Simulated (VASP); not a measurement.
# ZnO (ZnO (P6_3mc)) (P6_3mc) in VASP: single point with HSE06

Aim: the single point of ZnO (ZnO (P6_3mc)) with HSE06.

All numbers are computed with VASP 6.6.1; they aren't measurements. Logs are shortened: lines on timing, memory, paths and dates and some standing lists are left out, and cuts for length are marked.

## (1) The cell of the first run

The structure is hexagonal, space group P6_3mc (No. 186). Conventional cell: a = 3.280 Å, b = 3.280 Å, c = 5.293 Å, α = 90.00°, β = 90.00°, γ = 120.00°. Within 2.6 Å of Zn (site symmetry 3m) lie 4 O at 2.00 to 2.01 Å. Within 2.6 Å of O (site symmetry 3m) lie 4 Zn at 2.00 to 2.01 Å.

## (2) Single point, HSE06

POSCAR

```
ZnO
1.0
    3.2795199733      0.0000000000      0.0000000000
   -1.6397599867      2.8401476100      0.0000000000
    0.0000000000      0.0000000000      5.2932510450
Zn O
2 2
Direct
    0.3333333333      0.6666666667      0.4999671030
    0.6666666667      0.3333333333     -0.0000328970
    0.6666666667      0.3333333333      0.3790428970
    0.3333333333      0.6666666667      0.8790428970
```

INCAR.step1

```
SYSTEM = ZnO
ALGO = Normal ; EDIFF = 1E-5
ENCUT = 520 ; GGA = PE
ISIF = 2 ; ISMEAR = 0
LASPH = .TRUE. ; LREAL = .FALSE.
LUSENCCL = .FALSE. ; LWAVE = .TRUE.
NBANDS = 26 ; NELM = 60
PREC = Accurate ; SIGMA = 0.01
```

INCAR.step2

```
SYSTEM = ZnO
ALGO = Normal ; EDIFF = 1E-6
ENCUT = 520 ; GGA = PE
HFSCREEN = 0.2079 ; ISIF = 2
ISMEAR = 0 ; ISTART = 1
LASPH = .TRUE. ; LCHARG = .TRUE.
LELF = .TRUE. ; LHFCALC = .TRUE.
LREAL = .FALSE. ; LUSENCCL = .FALSE.
LVHAR = .TRUE. ; LWAVE = .FALSE.
NBANDS = 26 ; NELM = 60
PREC = Accurate ; PRECFOCK = Normal
SIGMA = 0.01
```

KPOINTS

```
k-points
0
G
  3 3 2
  0 0 0
```

Potentials or basis: VASP PAW PBE potentials, release 64 (Zn, O).

On the command line:

```bash
$ cat potpaw_PBE.64/Zn/POTCAR potpaw_PBE.64/O/POTCAR > POTCAR
$ cp INCAR.step1 INCAR
$ mpirun -np 1 vasp_std > vasp.out
$ cp INCAR.step2 INCAR
$ mpirun -np 1 vasp_std > vasp.out
```

OUTCAR:

```text
SYSTEM = ZnO
   EDIFF = 1E-6
   ENCUT = 520
   GGA = PE
   HFSCREEN = 0.2079
   ISIF = 2
   ISMEAR = 0
   ISTART = 1
   LASPH = .TRUE.
   LHFCALC = .TRUE.
   LREAL = .FALSE.
   NELM = 60
   PREC = Accurate
   PRECFOCK = Normal

 ion  position               nearest neighbor table
   1  0.333  0.667  0.500-   3 2.00   3 2.00   3 2.00   4 2.01
   2  0.667  0.333  1.000-   4 2.00   4 2.00   4 2.00   3 2.01
   3  0.667  0.333  0.379-   1 2.00   1 2.00   1 2.00   2 2.01
   4  0.333  0.667  0.879-   2 2.00   2 2.00   2 2.00   1 2.01

  LATTYP: Found a hexagonal cell.
 ALAT       =     3.2795199733
 C/A-ratio  =     1.6140322633

  Lattice vectors:

 A1 = (   3.2795199733,   0.0000000000,   0.0000000000)
 A2 = (  -1.6397599867,   2.8401476100,   0.0000000000)
 A3 = (   0.0000000000,   0.0000000000,   5.2932510450)

Analysis of symmetry for initial positions (statically):
=====================================================================
 Subroutine PRICEL returns:
 Original cell was already a primitive cell.

 Routine SETGRP: Setting up the symmetry group for a
 hexagonal supercell.

 Subroutine GETGRP returns: Found 12 space group operations
 (whereof  6 operations were pure point group operations)
 out of a pool of 24 trial point group operations.

The static configuration has the point symmetry C_3v.
 The point group associated with its full space group is C_6v.

Analysis of symmetry for dynamics (positions and initial velocities):
=====================================================================
 Subroutine PRICEL returns:
 Original cell was already a primitive cell.

 Routine SETGRP: Setting up the symmetry group for a
 hexagonal supercell.

 Subroutine GETGRP returns: Found 12 space group operations
 (whereof  6 operations were pure point group operations)
 out of a pool of 24 trial point group operations.

The dynamic configuration has the point symmetry C_3v.
 The point group associated with its full space group is C_6v.

 Subroutine INISYM returns: Found 12 space group operations
 (whereof  6 operations are pure point group operations),
 and found     1 'primitive' translations

----------------------------------------------------------------------------------------

                                     Primitive cell

  volume of cell :      49.3030

  direct lattice vectors                    reciprocal lattice vectors
     3.279519973  0.000000000  0.000000000     0.304922674  0.176047188 -0.000000000
    -1.639759987  2.840147610  0.000000000     0.000000000  0.352094376  0.000000000
     0.000000000  0.000000000  5.293251045     0.000000000 -0.000000000  0.188919813

  length of vectors
     3.279519973  3.279519974  5.293251045     0.352094376  0.352094376  0.188919813

  position of ions in fractional coordinates (direct lattice)
     0.333333333  0.666666667  0.499967103
     0.666666667  0.333333333  0.999967103
     0.666666667  0.333333333  0.379042897
     0.333333333  0.666666667  0.879042897

  ion indices of the primitive-cell ions
   primitive index   ion index
                 1           1
                 2           2
                 3           3
                 4           4

----------------------------------------------------------------------------------------

 KPOINTS: k-points

Automatic generation of k-mesh.
 Grid dimensions read from file:
 generate k-points for:    3    3    2

 Generating k-lattice:

  Cartesian coordinates                     Fractional coordinates (reciprocal lattice)
     0.101640891  0.058682396 -0.000000000     0.333333333 -0.000000000  0.000000000
     0.000000000  0.117364792  0.000000000     0.000000000  0.333333333  0.000000000
     0.000000000 -0.000000000  0.094459907     0.000000000  0.000000000  0.500000000

  Length of vectors
     0.117364792  0.117364792  0.094459907

  Shift w.r.t. Gamma in fractional coordinates (k-lattice)
     0.000000000  0.000000000  0.000000000

 Subroutine IBZKPT returns following result:
 ===========================================

 Found      6 irreducible k-points:

 Following reciprocal coordinates:
            Coordinates               Weight
  0.000000  0.000000  0.000000      1.000000
  0.333333  0.000000  0.000000      6.000000
  0.333333  0.333333  0.000000      2.000000
  0.000000  0.000000  0.500000      1.000000
  0.333333  0.000000  0.500000      6.000000
  0.333333  0.333333  0.500000      2.000000
   k-points           NKPTS =      6   k-points in BZ     NKDIM =     18   number of bands    NBANDS=     26
   number of dos      NEDOS =    301   number of ions     NIONS =      4
   total plane-waves  NPLWV =  23040
   dimension x,y,z NGX =    24 NGY =   24 NGZ =   40
   dimension x,y,z NGXF=    48 NGYF=   48 NGZF=   80
   ions per type =               2   2
   NGX,Y,Z   is equivalent  to a cutoff of  12.17, 12.17, 12.56 a.u.
   NGXF,Y,Z  is equivalent  to a cutoff of  24.33, 24.33, 25.13 a.u.
 SYSTEM =  ZnO
   PREC   = accura    normal or accurate (medium, high low for compatibility)
   ISTART =      1    job   : 0-new  1-cont  2-samecut
   ICHARG =      0    charge: 1-file 2-atom 10-const
   ISPIN  =      1    spin polarized calculation?
   LNONCOLLINEAR =      F non collinear calculations
   LSORBIT =      F    spin-orbit coupling
   LASPH  =      T    aspherical Exc in radial PAW
   ENCUT  =  520.0 eV  38.22 Ry    6.18 a.u.   6.10  6.10  9.84*2*pi/ulx,y,z
   NELM   =     60;   NELMIN=  2; NELMDL=  0     # of ELM steps
   EDIFF  = 0.1E-05   stopping-criterion for ELM
   LREAL  =      F    real-space projection
   EDIFFG = 0.1E-04   stopping-criterion for IOM
   NSW    =      0    number of steps for IOM
   IBRION =     -1    ionic relax: 0-MD 1-quasi-New 2-CG
   NFREE  =      0    steps in history (QN), initial steepest desc. (CG)
   ISIF   =      2    stress and relaxation
   ISYM   =      3    0-nonsym 1-usesym 2-fastsym
   POTIM  = 0.5000    time-step for ionic-motion
   TEBEG  =    0.0;   TEEND  =   0.0 temperature during run
   PSTRESS=    0.0 pullay stress
   NELECT =      36.0000    total number of electrons
   NUPDOWN=      -1.0000    fix difference up-down
   EMIN   =  10.00;   EMAX   =-10.00  energy-range for DOS
   EFERMI =   0.00;   METHOD = LEGACY
   ISMEAR =     0;   SIGMA  =   0.01  broadening in eV -4-tet -1-fermi 0-gaus
   EFERMI_NEDOS =   21; number of points for ismear=-14 and -15
   IALGO  =     38    algorithm
   IMIX   =      1    mixing-type and parameters
     AMIX     =   0.40;   BMIX     =  1.00
     AMIX_MAG =   1.60;   BMIX_MAG =  1.00
  volume/ion in A,a.u.               =      12.33        83.18
  Fermi-wavevector in a.u.,A,eV,Ry     =   1.474182  2.785800 29.568352  2.173213
  Thomas-Fermi vector in A             =   2.588984
   LORBIT       =      0    0 simple, 1 ext, 2 COOP (PROOUT), +10 PAW based schemes
   GGA     = PE    functional components
   LHFCALC =     T    Hartree Fock is set to
   PRECFOCK=normal    Normal, Fast or Accurate (Low or Medium for compatibility)
   ENCUT4O =  -1.0   cutoff for four orbital integrals eV
   NKREDX  =     1    reduce k-point grid by
   NKREDY  =     1    reduce k-point grid by
   NKREDZ  =     1    reduce k-point grid by
   AEXX    =    0.2500 exact exchange contribution
   HFSCREEN=    0.2079 screening length (either q_TF or 0.3 A-1)
   HFSCREENC=   0.2079 screening length for correlation (either q_TF or 0.3 A-1)
   ENCUTFOCK=  -1.0 apply spherical cutoff to Coloumb kernel
   IVDW    =     0    specifies the selected vdW correction
   LEPSILON=     F    determine dielectric tensor
   LRPA    =     F    only Hartree local field effects (RPA)
 non-spin polarized calculation
 Gauss-broadening in eV      SIGMA  =   0.01
  energy-cutoff  :      520.00
  volume of cell :       49.30
 maximum number of plane-waves:      1350
  NGX = 20; NGY = 20; NGZ = 30

 number of electron      36.0000039 magnetization

 Free energy of the ion-electron system (eV)
  ---------------------------------------------------
  ext. energy  EPLUGINS =         0.00000000
  ---------------------------------------------------
  free energy    TOTEN  =       -22.63685675 eV

  energy without entropy =      -22.63685675  energy(sigma->0) =      -22.63685675

 E-fermi :  -0.2227     XC(G=0):  -8.7630

 val. band max:       -0.3303433985   @ k =   0.0000   0.0000   0.0000
 cond. band min:       2.1101703712   @ k =   0.0000   0.0000   0.0000
 fundamental gap:      2.4405137697
 Fermi energy:        -0.2227292441

 k-point     1 :       0.0000    0.0000    0.0000
  band No.  band energies     occupation
      1     -19.5170      2.00000
      2     -18.8245      2.00000
      3      -6.8440      2.00000
      4      -6.8440      2.00000
      5      -6.8130      2.00000
      6      -6.6616      2.00000
[... 18 lines left out ...]
     25      15.8402      0.00000
     26      15.8402      0.00000

 k-point     2 :       0.3333    0.0000    0.0000
  band No.  band energies     occupation
      1     -19.0568      2.00000
      2     -18.6624      2.00000
      3      -6.9214      2.00000
      4      -6.6537      2.00000
      5      -6.6462      2.00000
      6      -6.3774      2.00000
[... 18 lines left out ...]
     25      15.0145      0.00000
     26      15.8237      0.00000

 k-point     3 :       0.3333    0.3333    0.0000
  band No.  band energies     occupation
      1     -18.7001      2.00000
      2     -18.7001      2.00000
      3      -6.8354      2.00000
      4      -6.4197      2.00000
      5      -6.4197      2.00000
      6      -6.0414      2.00000
[... 18 lines left out ...]
     25      14.6552      0.00000
     26      15.4068      0.00000

 k-point     4 :       0.0000    0.0000    0.5000
  band No.  band energies     occupation
      1     -19.1785      2.00000
      2     -19.1785      2.00000
      3      -6.8420      2.00000
      4      -6.8420      2.00000
      5      -6.7756      2.00000
      6      -6.7756      2.00000
[... 18 lines left out ...]
     25      14.7877      0.00000
     26      14.7877      0.00000

 k-point     5 :       0.3333    0.0000    0.5000
  band No.  band energies     occupation
      1     -18.8554      2.00000
      2     -18.8554      2.00000
      3      -6.9308      2.00000
      4      -6.9308      2.00000
      5      -6.4793      2.00000
      6      -6.4793      2.00000
[... 18 lines left out ...]
     25      15.3216      0.00000
     26      15.3216      0.00000

 k-point     6 :       0.3333    0.3333    0.5000
  band No.  band energies     occupation
      1     -18.6903      2.00000
      2     -18.6903      2.00000
      3      -6.6473      2.00000
      4      -6.6473      2.00000
      5      -6.5398      2.00000
      6      -6.5398      2.00000
[... 18 lines left out ...]
     25      17.1234      0.00000
     26      17.1234      0.00000

------------------------ aborting loop because EDIFF is reached ----------------------------------------

  FORCE on cell =-STRESS in cart. coord.  units (eV):
  Direction    XX          YY          ZZ          XY          YZ          ZX
  --------------------------------------------------------------------------------------
  -------------------------------------------------------------------------------------
  Total       -0.8583030     -0.8583030     -1.2062211      0.0000000     -0.0000000      0.0000000
  in kB      -27.8918642    -27.8918642    -39.1979928      0.0000000     -0.0000000      0.0000000
  external PRESSURE =     -31.6605737 kB  Pullay stress =       0.0000000 kB

 VOLUME and BASIS-vectors are now :
 -----------------------------------------------------------------------------
  energy-cutoff  :      520.00
  volume of cell :       49.30
      direct lattice vectors                 reciprocal lattice vectors
     3.279519973  0.000000000  0.000000000     0.304922674  0.176047188 -0.000000000
    -1.639759987  2.840147610  0.000000000     0.000000000  0.352094376  0.000000000
     0.000000000  0.000000000  5.293251045     0.000000000 -0.000000000  0.188919813

 POSITION                                       TOTAL-FORCE (eV/Angst)
 -----------------------------------------------------------------------------------
     -0.00000      1.89343      2.64645        -0.000000      0.000000      0.004371
      1.63976      0.94672      5.29308         0.000000     -0.000000      0.004371
      1.63976      0.94672      2.00637         0.000000     -0.000000     -0.004371
     -0.00000      1.89343      4.65299        -0.000000      0.000000     -0.004371
 -----------------------------------------------------------------------------------
    total drift:                               -0.000006     -0.000012     -0.001012

  FREE ENERGIE OF THE ION-ELECTRON SYSTEM (eV)
  ---------------------------------------------------
  free  energy   TOTEN  =       -22.6368567485 eV

  energy  without entropy=      -22.6368567485  energy(sigma->0) =      -22.63685675
```

It took 64 s on 1 × NVIDIA H100 80GB with 1 thread of Intel Xeon Platinum 8481C at 2.70GHz (Sapphire Rapids), shared host; peak memory 1.1 GiB.

Results:

| Property | Result |
| --- | --- |
| Free energy | -22.6369 eV |
| Pressure | -3.2 GPa |
| Largest force | 0.004 eV/Å |
| Band gap on the k mesh | 2.44 eV, direct |

Forces on the atoms (eV/Å):
```
Zn   0.000  0.000  0.004
Zn   0.000  0.000  0.004
O    0.000  0.000 -0.004
O    0.000  0.000 -0.004
```

Caveat: the k points lie up to 0.74 Å⁻¹ apart; the PAW data sets were made with another functional, which shifts forces and pressure a little.
